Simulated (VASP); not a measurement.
# MnSe (Fm-3m) in VASP: a series of runs

One crystal, MnSe, is run at these levels: r2SCAN+U; tasks: single point.

All numbers are computed with VASP 6.6.1; they aren't measurements. Logs are shortened: lines on timing, memory, paths and dates and some standing lists are left out, and cuts for length are marked.

### 1 The structure

Symmetry: Fm-3m, No. 225, cubic system. Conventional cell: a = 5.440 Å, b = 5.440 Å, c = 5.440 Å, α = 90.00°, β = 90.00°, γ = 90.00°. Mn (site symmetry m-3m) is surrounded by 6 Se at 2.72 Å. Se (site symmetry m-3m) has 6 Mn at 2.72 Å as nearest neighbours.

### 2 Single point, r2SCAN+U, collinear spin, typed start

Contents of POSCAR:

```
MnSe
1.0
    0.0000000000      2.7200000000      2.7200000000
    2.7200000000      0.0000000000      2.7200000000
    2.7200000000      2.7200000000      0.0000000000
Mn Se
1 1
Direct
    0.0000000000      0.0000000000      0.0000000000
    0.5000000000      0.5000000000      0.5000000000
```

Contents of INCAR.step1:

```
SYSTEM = MnSe
  PREC = Accurate
  ENCUT = 520
  ISMEAR = -1
  SIGMA = 0.15
  LREAL = .False.
  LASPH = .True.
  NELM = 150
  ISPIN = 2
  MAGMOM = 4 0
  LMAXMIX = 4
  LDAU = .True.
  LDAUTYPE = 2
  LDAUL = 2 -1
  LDAUU = 5 0
  LDAUJ = 0 0
  NBANDS = 20
  GGA = PE
  ALGO = Normal
  EDIFF = 1E-4
  LWAVE = .True.
  LCHARG = .False.
```

Contents of INCAR.step2:

```
SYSTEM = MnSe
  PREC = Accurate
  ENCUT = 520
  EDIFF = 1E-6
  ISMEAR = -1
  SIGMA = 0.15
  LREAL = .False.
  LASPH = .True.
  NELM = 150
  ALGO = Normal
  ISIF = 2
  LWAVE = .False.
  LCHARG = .True.
  ISPIN = 2
  MAGMOM = 4 0
  LORBIT = 11
  LMAXMIX = 4
  LDAU = .True.
  LDAUTYPE = 2
  LDAUL = 2 -1
  LDAUU = 5 0
  LDAUJ = 0 0
  LDAUPRINT = 1
  METAGGA = R2SCAN
  LMIXTAU = .True.
  LELF = .True.
  LVHAR = .True.
  NBANDS = 20
  ISTART = 1
```

Contents of KPOINTS:

```
regular mesh
0
Gamma
  3 3 3
  0 0 0
```

Potentials or basis: VASP PAW PBE potentials, release 64 (Mn_pv, Se).

Command:

```sh
$ cat potpaw_PBE.64/Mn_pv/POTCAR potpaw_PBE.64/Se/POTCAR > POTCAR
$ cp INCAR.step1 INCAR
$ mpirun -np 1 vasp_std > vasp.out
$ cp INCAR.step2 INCAR
$ mpirun -np 1 vasp_std > vasp.out
```

OUTCAR:

```text
SYSTEM = MnSe
   PREC = Accurate
   ENCUT = 520
   EDIFF = 1E-6
   ISMEAR = -1
   LREAL = .False.
   LASPH = .True.
   NELM = 150
   ISIF = 2
   ISPIN = 2
   LORBIT = 11
   METAGGA = R2SCAN
   ISTART = 1

 ion  position               nearest neighbor table
   1  0.000  0.000  0.000-   2 2.72   2 2.72   2 2.72   2 2.72   2 2.72   2 2.72
   2  0.500  0.500  0.500-   1 2.72   1 2.72   1 2.72   1 2.72   1 2.72   1 2.72

  LATTYP: Found a face centered cubic cell.
 ALAT       =     5.4400000000

  Lattice vectors:

 A1 = (   0.0000000000,   2.7200000000,   2.7200000000)
 A2 = (   2.7200000000,   0.0000000000,   2.7200000000)
 A3 = (   2.7200000000,   2.7200000000,   0.0000000000)

Analysis of symmetry for initial positions (statically):
=====================================================================
 Subroutine PRICEL returns:
 Original cell was already a primitive cell.

 Routine SETGRP: Setting up the symmetry group for a
 face centered cubic supercell.

 Subroutine GETGRP returns: Found 48 space group operations
 (whereof 48 operations were pure point group operations)
 out of a pool of 48 trial point group operations.

The static configuration has the point symmetry O_h .

Analysis of symmetry for dynamics (positions and initial velocities):
=====================================================================
 Subroutine PRICEL returns:
 Original cell was already a primitive cell.

 Routine SETGRP: Setting up the symmetry group for a
 face centered cubic supercell.

 Subroutine GETGRP returns: Found 48 space group operations
 (whereof 48 operations were pure point group operations)
 out of a pool of 48 trial point group operations.

The dynamic configuration has the point symmetry O_h .

Analysis of structural, dynamic, and magnetic symmetry:
=====================================================================
 Subroutine PRICEL returns:
 Original cell was already a primitive cell.

 Routine SETGRP: Setting up the symmetry group for a
 face centered cubic supercell.

 Subroutine GETGRP returns: Found 48 space group operations
 (whereof 48 operations were pure point group operations)
 out of a pool of 48 trial point group operations.

The overall configuration has the point symmetry O_h .

 Subroutine INISYM returns: Found 48 space group operations
 (whereof 48 operations are pure point group operations),
 and found     1 'primitive' translations

----------------------------------------------------------------------------------------

                                     Primitive cell

  volume of cell :      40.2473

  direct lattice vectors                    reciprocal lattice vectors
     0.000000000  2.720000000  2.720000000    -0.183823529  0.183823529  0.183823529
     2.720000000  0.000000000  2.720000000     0.183823529 -0.183823529  0.183823529
     2.720000000  2.720000000  0.000000000     0.183823529  0.183823529 -0.183823529

  length of vectors
     3.846660890  3.846660890  3.846660890     0.318391693  0.318391693  0.318391693

  position of ions in fractional coordinates (direct lattice)
     0.000000000  0.000000000  0.000000000
     0.500000000  0.500000000  0.500000000

  ion indices of the primitive-cell ions
   primitive index   ion index
                 1           1
                 2           2

----------------------------------------------------------------------------------------

 KPOINTS: regular mesh

Automatic generation of k-mesh.
 Grid dimensions read from file:
 generate k-points for:    3    3    3

 Generating k-lattice:

  Cartesian coordinates                     Fractional coordinates (reciprocal lattice)
    -0.061274510  0.061274510  0.061274510     0.333333333  0.000000000  0.000000000
     0.061274510 -0.061274510  0.061274510     0.000000000  0.333333333  0.000000000
     0.061274510  0.061274510 -0.061274510     0.000000000  0.000000000  0.333333333

  Length of vectors
     0.106130564  0.106130564  0.106130564

  Shift w.r.t. Gamma in fractional coordinates (k-lattice)
     0.000000000  0.000000000  0.000000000

 Subroutine IBZKPT returns following result:
 ===========================================

 Found      4 irreducible k-points:

 Following reciprocal coordinates:
            Coordinates               Weight
  0.000000  0.000000  0.000000      1.000000
  0.333333  0.000000  0.000000      8.000000
  0.333333  0.333333  0.000000      6.000000
 -0.333333  0.333333  0.000000     12.000000
   k-points           NKPTS =      4   k-points in BZ     NKDIM =      4   number of bands    NBANDS=     20
   number of dos      NEDOS =    301   number of ions     NIONS =      2
   total plane-waves  NPLWV =  27000
   dimension x,y,z NGX =    30 NGY =   30 NGZ =   30
   dimension x,y,z NGXF=    60 NGYF=   60 NGZF=   60
   ions per type =               1   1
   NGX,Y,Z   is equivalent  to a cutoff of  12.97, 12.97, 12.97 a.u.
   NGXF,Y,Z  is equivalent  to a cutoff of  25.93, 25.93, 25.93 a.u.
 SYSTEM =  MnSe
   PREC   = accura    normal or accurate (medium, high low for compatibility)
   ISTART =      1    job   : 0-new  1-cont  2-samecut
   ICHARG =      0    charge: 1-file 2-atom 10-const
   ISPIN  =      2    spin polarized calculation?
   LNONCOLLINEAR =      F non collinear calculations
   LSORBIT =      F    spin-orbit coupling
   LASPH  =      T    aspherical Exc in radial PAW
   ENCUT  =  520.0 eV  38.22 Ry    6.18 a.u.   7.15  7.15  7.15*2*pi/ulx,y,z
   NELM   =    150;   NELMIN=  2; NELMDL=  0     # of ELM steps
   EDIFF  = 0.1E-05   stopping-criterion for ELM
   LREAL  =      F    real-space projection
   EDIFFG = 0.1E-04   stopping-criterion for IOM
   NSW    =      0    number of steps for IOM
   IBRION =     -1    ionic relax: 0-MD 1-quasi-New 2-CG
   NFREE  =      0    steps in history (QN), initial steepest desc. (CG)
   ISIF   =      2    stress and relaxation
   ISYM   =      2    0-nonsym 1-usesym 2-fastsym
   POTIM  = 0.5000    time-step for ionic-motion
   TEBEG  =    0.0;   TEEND  =   0.0 temperature during run
   PSTRESS=    0.0 pullay stress
   NELECT =      19.0000    total number of electrons
   NUPDOWN=      -1.0000    fix difference up-down
   EMIN   =  10.00;   EMAX   =-10.00  energy-range for DOS
   EFERMI =   0.00;   METHOD = LEGACY
   ISMEAR =    -1;   SIGMA  =   0.15  broadening in eV -4-tet -1-fermi 0-gaus
   EFERMI_NEDOS =   21; number of points for ismear=-14 and -15
   IALGO  =     38    algorithm
   IMIX   =      4    mixing-type and parameters
     AMIX     =   0.40;   BMIX     =  1.00
     AMIX_MAG =   1.60;   BMIX_MAG =  1.00
  volume/ion in A,a.u.               =      20.12       135.80
  Fermi-wavevector in a.u.,A,eV,Ry     =   1.274717  2.408866 22.108155  1.624904
  Thomas-Fermi vector in A             =   2.407469
   LORBIT       =     11    0 simple, 1 ext, 2 COOP (PROOUT), +10 PAW based schemes
 LDA+U is selected, type is set to LDAUTYPE =  2
   angular momentum for each species LDAUL =     2   -1
   U (eV)           for each species LDAUU =   5.0  0.0
   J (eV)           for each species LDAUJ =   0.0  0.0
   METAGGA = R2SCAN    functional components
   LHFCALC =     F    Hartree Fock is set to
   AEXX    =    0.0000 exact exchange contribution
   IVDW    =     0    specifies the selected vdW correction
   LEPSILON=     F    determine dielectric tensor
   LRPA    =     F    only Hartree local field effects (RPA)
 spin polarized calculation
  energy-cutoff  :      520.00
  volume of cell :       40.25
 maximum number of plane-waves:      1093
 NGX is ok and might be reduce to    30
   NGX = 15   NGY = 15   NGZ = 15

atom =   1  type =  1  l = 2

 onsite density matrix

spin component  1

  0.9418  0.0000  0.0000 -0.0000  0.0000
  0.0000  0.9418  0.0000 -0.0000  0.0000
  0.0000  0.0000  0.9631 -0.0000 -0.0000
 -0.0000 -0.0000 -0.0000  0.9418  0.0000
  0.0000  0.0000 -0.0000  0.0000  0.9631

spin component  2

  0.0091 -0.0000 -0.0000  0.0000 -0.0000
 -0.0000  0.0091 -0.0000  0.0000 -0.0000
 -0.0000 -0.0000  0.0613  0.0000  0.0000
  0.0000  0.0000  0.0000  0.0091 -0.0000
 -0.0000 -0.0000  0.0000 -0.0000  0.0613

 occupancies and eigenvectors

  o =  0.0091  v =  0.0000  0.0000  0.0000  0.0000  0.0000  0.0010  0.9999  0.0000 -0.0110  0.0000      0.0000  0.0000  0.0000  0.0000  0.0000  0.0000  0.0000  0.0000  0.0000  0.0000
  o =  0.0091  v =  0.0000  0.0000  0.0000  0.0000  0.0000  0.0092 -0.0110  0.0000 -0.9999 -0.0000      0.0000  0.0000  0.0000  0.0000  0.0000  0.0000  0.0000  0.0000  0.0000  0.0000
  o =  0.0091  v =  0.0000  0.0000  0.0000  0.0000  0.0000  1.0000 -0.0009  0.0000  0.0092  0.0000      0.0000  0.0000  0.0000  0.0000  0.0000  0.0000  0.0000  0.0000  0.0000  0.0000
  o =  0.0613  v =  0.0000  0.0000  0.0000  0.0000  0.0000 -0.0000  0.0000  0.0082  0.0000 -1.0000      0.0000  0.0000  0.0000  0.0000  0.0000  0.0000  0.0000  0.0000  0.0000  0.0000
  o =  0.0613  v =  0.0000  0.0000  0.0000  0.0000  0.0000  0.0000 -0.0000 -1.0000 -0.0000 -0.0082      0.0000  0.0000  0.0000  0.0000  0.0000  0.0000  0.0000  0.0000  0.0000  0.0000
  o =  0.9418  v =  0.0000 -0.3274  0.0000  0.9449 -0.0000  0.0000  0.0000  0.0000  0.0000  0.0000      0.0000  0.0000  0.0000  0.0000  0.0000  0.0000  0.0000  0.0000  0.0000  0.0000
  o =  0.9418  v =  1.0000  0.0000  0.0000  0.0000  0.0000  0.0000  0.0000  0.0000  0.0000  0.0000      0.0000  0.0000  0.0000  0.0000  0.0000  0.0000  0.0000  0.0000  0.0000  0.0000
  o =  0.9418  v =  0.0000  0.9449 -0.0000  0.3274  0.0000  0.0000  0.0000  0.0000  0.0000  0.0000      0.0000  0.0000  0.0000  0.0000  0.0000  0.0000  0.0000  0.0000  0.0000  0.0000
  o =  0.9631  v =  0.0000  0.0000  0.9999 -0.0000  0.0135  0.0000  0.0000  0.0000  0.0000  0.0000      0.0000  0.0000  0.0000  0.0000  0.0000  0.0000  0.0000  0.0000  0.0000  0.0000
  o =  0.9631  v =  0.0000 -0.0000 -0.0135 -0.0000  0.9999  0.0000  0.0000  0.0000  0.0000  0.0000      0.0000  0.0000  0.0000  0.0000  0.0000  0.0000  0.0000  0.0000  0.0000  0.0000

 number of electron      19.0000015 magnetization       4.9996205

 Free energy of the ion-electron system (eV)
  ---------------------------------------------------
  ext. energy  EPLUGINS =         0.00000000
  ---------------------------------------------------
  free energy    TOTEN  =       -29.46750890 eV

  energy without entropy =      -29.46686166  energy(sigma->0) =      -29.46718528

 E-fermi :   6.0973     XC(G=0): -10.8310

 val. band max:        4.9306996533   @ k =   0.3333   0.0000   0.0000
 cond. band min:       7.1596627206   @ k =   0.3333   0.3333   0.0000
 fundamental gap:      2.2289630673
 Fermi energy:         6.0973302606

 spin component 1

 k-point     1 :       0.0000    0.0000    0.0000
  band No.  band energies     occupation
      1     -47.9685      1.00000
      2     -47.9685      1.00000
      3     -47.9684      1.00000
      4      -9.1964      1.00000
      5      -0.7511      1.00000
      6      -0.7511      1.00000
[... 12 lines left out ...]
     19      16.6550      0.00000
[... 52 lines left out ...]
      3     -47.9694      1.00000
      4      -7.8439      1.00000
      5      -1.2762      1.00000
      6      -1.1444      1.00000
[... 12 lines left out ...]
     19      21.3780      0.00000
     20      22.8293      0.00000
 Fermi energy:         6.0973302606

 spin component 2

 k-point     1 :       0.0000    0.0000    0.0000
  band No.  band energies     occupation
      1     -41.4766      1.00000
      2     -41.4765      1.00000
      3     -41.4765      1.00000
      4      -9.0056      1.00000
      5       4.4317      0.99998
      6       4.4317      0.99998
[... 12 lines left out ...]
     19      18.7471      0.00000
[... 53 lines left out ...]
      4      -7.5844      1.00000
      5       0.6542      1.00000
      6       1.0091      1.00000
[... 12 lines left out ...]
     19      23.7176      0.00000
     20      24.1856      0.00000

------------------------ aborting loop because EDIFF is reached ----------------------------------------

  FORCE on cell =-STRESS in cart. coord.  units (eV):
  Direction    XX          YY          ZZ          XY          YZ          ZX
  --------------------------------------------------------------------------------------
  -------------------------------------------------------------------------------------
  Total        1.5426177      1.5426177      1.5426177     -0.0000000      0.0000000      0.0000000
  in kB       61.4090227     61.4090227     61.4090227     -0.0000000      0.0000000      0.0000000
  external PRESSURE =      61.4090227 kB  Pullay stress =       0.0000000 kB

 VOLUME and BASIS-vectors are now :
 -----------------------------------------------------------------------------
  energy-cutoff  :      520.00
  volume of cell :       40.25
      direct lattice vectors                 reciprocal lattice vectors
     0.000000000  2.720000000  2.720000000    -0.183823529  0.183823529  0.183823529
     2.720000000  0.000000000  2.720000000     0.183823529 -0.183823529  0.183823529
     2.720000000  2.720000000  0.000000000     0.183823529  0.183823529 -0.183823529

 POSITION                                       TOTAL-FORCE (eV/Angst)
 -----------------------------------------------------------------------------------
      0.00000      0.00000      0.00000         0.000000     -0.000000      0.000000
      2.72000      2.72000      2.72000        -0.000000      0.000000     -0.000000
 -----------------------------------------------------------------------------------
    total drift:                               -0.000000      0.000000      0.000000

  FREE ENERGIE OF THE ION-ELECTRON SYSTEM (eV)
  ---------------------------------------------------
  free  energy   TOTEN  =       -29.4675088982 eV

  energy  without entropy=      -29.4668616608  energy(sigma->0) =      -29.46718528

 total charge

# of ion       s       p       d       tot
------------------------------------------
    1        0.209   6.155   4.886  11.250
    2        1.420   2.598   0.017   4.035
--------------------------------------------------
tot          1.629   8.753   4.903  15.285

 magnetization (x)

# of ion       s       p       d       tot
------------------------------------------
    1        0.045   0.036   4.592   4.674
    2        0.015   0.045   0.010   0.070
--------------------------------------------------
tot          0.060   0.081   4.602   4.744
```

It took 31 s on 1 thread of Intel Xeon Platinum 8488C (Sapphire Rapids), shared host; peak memory 0.19 GiB.

Results:

```yaml
Free_energy: -29.4675 eV
Pressure: 6.1 GPa
Band_gap_on_the_k_mesh: 2.23 eV, indirect (least direct gap 2.82 eV)
Net_moment: 5.00 μB per cell
Site_moments: Mn +4.67; Se +0.07 μB
Valence_electrons_inside_the_program's_atomic_spheres: Mn 11.25; Se 4.04
```

Eigenvalues of the final occupation matrices:
| site | spin | trace | eigenvalues |
| --- | --- | --- | --- |
| site 1 d | 1 | 4.75 | 0.94 0.94 0.94 0.96 0.96 |
| site 1 d | 2 | 0.15 | 0.01 0.01 0.01 0.06 0.06 |

Caveat: the k mesh is coarse (spacing up to 0.67 Å⁻¹), so the values aren't converged; the PAW data sets were made with another functional, which shifts forces and pressure a little; an odd mesh through Γ misses points on the zone boundary, where band edges often lie; a cell with one magnetic atom can't hold antiferromagnetic order, which such compounds often take. The state reached can hang on the start; a lower one may exist.

### 3 Single point, r2SCAN+U, collinear spin, typed start

POSCAR is that of step 2.

Contents of INCAR.step1:

```
  ALGO = Normal
  EDIFF = 1E-4
  ENCUT = 520
  GGA = PE
  ISMEAR = -1
  ISPIN = 2
  LASPH = T
  LCHARG = F
  LDAU = T
  LDAUJ = 0 0
  LDAUL = 2 -1
  LDAUTYPE = 2
  LDAUU = 5 0
  LMAXMIX = 4
  LREAL = F
  LWAVE = T
  MAGMOM = 4 0
  NBANDS = 20
  NELM = 150
  PREC = Accurate
  SIGMA = 0.15
```

Contents of INCAR.step2:

```
  ALGO = Normal
  EDIFF = 1E-6
  ENCUT = 520
  ISIF = 2
  ISMEAR = -1
  ISPIN = 2
  ISTART = 1
  LASPH = T
  LCHARG = F
  LDAU = T
  LDAUJ = 0 0
  LDAUL = 2 -1
  LDAUPRINT = 1
  LDAUTYPE = 2
  LDAUU = 5 0
  LMAXMIX = 4
  LMIXTAU = T
  LORBIT = 11
  LREAL = F
  LWAVE = F
  MAGMOM = 4 0
  METAGGA = R2SCAN
  NBANDS = 20
  NELM = 150
  PREC = Accurate
  SIGMA = 0.15
```

Contents of KPOINTS:

```
k-points
0
Gamma
  4 4 4
```

Potentials or basis: VASP PAW PBE potentials, release 64 (Mn_pv, Se).

Command:

```sh
$ cat potpaw_PBE.64/Mn_pv/POTCAR potpaw_PBE.64/Se/POTCAR > POTCAR
$ cp INCAR.step1 INCAR
$ mpirun -np 1 vasp_std > vasp.out
$ cp INCAR.step2 INCAR
$ mpirun -np 1 vasp_std > vasp.out
```

Run time: 44 s. Hardware: 1 thread of Intel Xeon Platinum 8488C (Sapphire Rapids), shared host; peak memory 0.19 GiB.

The run converged. Its results:

```
Free energy                                           : -29.6632 eV
Pressure                                              : 5.1 GPa
Band gap on the k mesh                                : 0.91 eV, indirect (least direct gap 2.84 eV)
Net moment                                            : 5.00 μB per cell
Site moments                                          : Mn +4.68; Se +0.06 μB
Valence electrons inside the program's atomic spheres : Mn 11.25; Se 4.01
```

Levels at points of the mesh, in eV from the valence-band top:
Spin up:
| k point | band 8 | band 9 | band 10 | band 11 | band 12 | band 13 | band 14 | band 15 | band 16 | band 17 |
| --- | --- | --- | --- | --- | --- | --- | --- | --- | --- | --- |
| (0.00, 0.00, 0.00) | -5.80 | -5.80 | -0.93 | -0.93 | -0.93 | 2.07 | 8.74 | 8.74 | 8.74 | 10.59 |
| (0.50, 0.00, 0.00) | -5.55 | -5.55 | -4.63 | 0.00 | 0.00 | 3.45 | 5.81 | 5.81 | 8.69 | 12.28 |
| (0.50, 0.50, 0.00) | -5.46 | -5.25 | -5.04 | -2.74 | -2.74 | 0.91 | 5.25 | 11.70 | 12.40 | 12.40 |
Spin down:
```
           k point  band 3  band 4  band 5  band 6  band 7  band 8  band 9  band 10  band 11  band 12
(0.00, 0.00, 0.00)  -46.60  -14.22   -0.77   -0.77   -0.77    3.34    3.34     3.34     3.43     3.43
(0.50, 0.00, 0.00)  -46.60  -13.03   -5.70   -2.05   -2.05    4.11    4.74     4.74     4.75     6.24
(0.50, 0.50, 0.00)  -46.60  -12.79   -4.99   -2.51   -2.51    1.67    2.79     4.00     5.06     5.08
```

Eigenvalues of the final occupation matrices:
```tsv
site	spin	trace	eigenvalues
site 1 d	1	4.75	0.94 0.94 0.94 0.96 0.96
site 1 d	2	0.14	0.01 0.01 0.01 0.06 0.06
```

Caveat: the k mesh is coarse (spacing up to 0.50 Å⁻¹), so the values aren't converged; the PAW data sets were made with another functional, which shifts forces and pressure a little; a cell with one magnetic atom can't hold antiferromagnetic order, which such compounds often take. The state reached can hang on the start; a lower one may exist.

(Continued in part 2 of 2.)
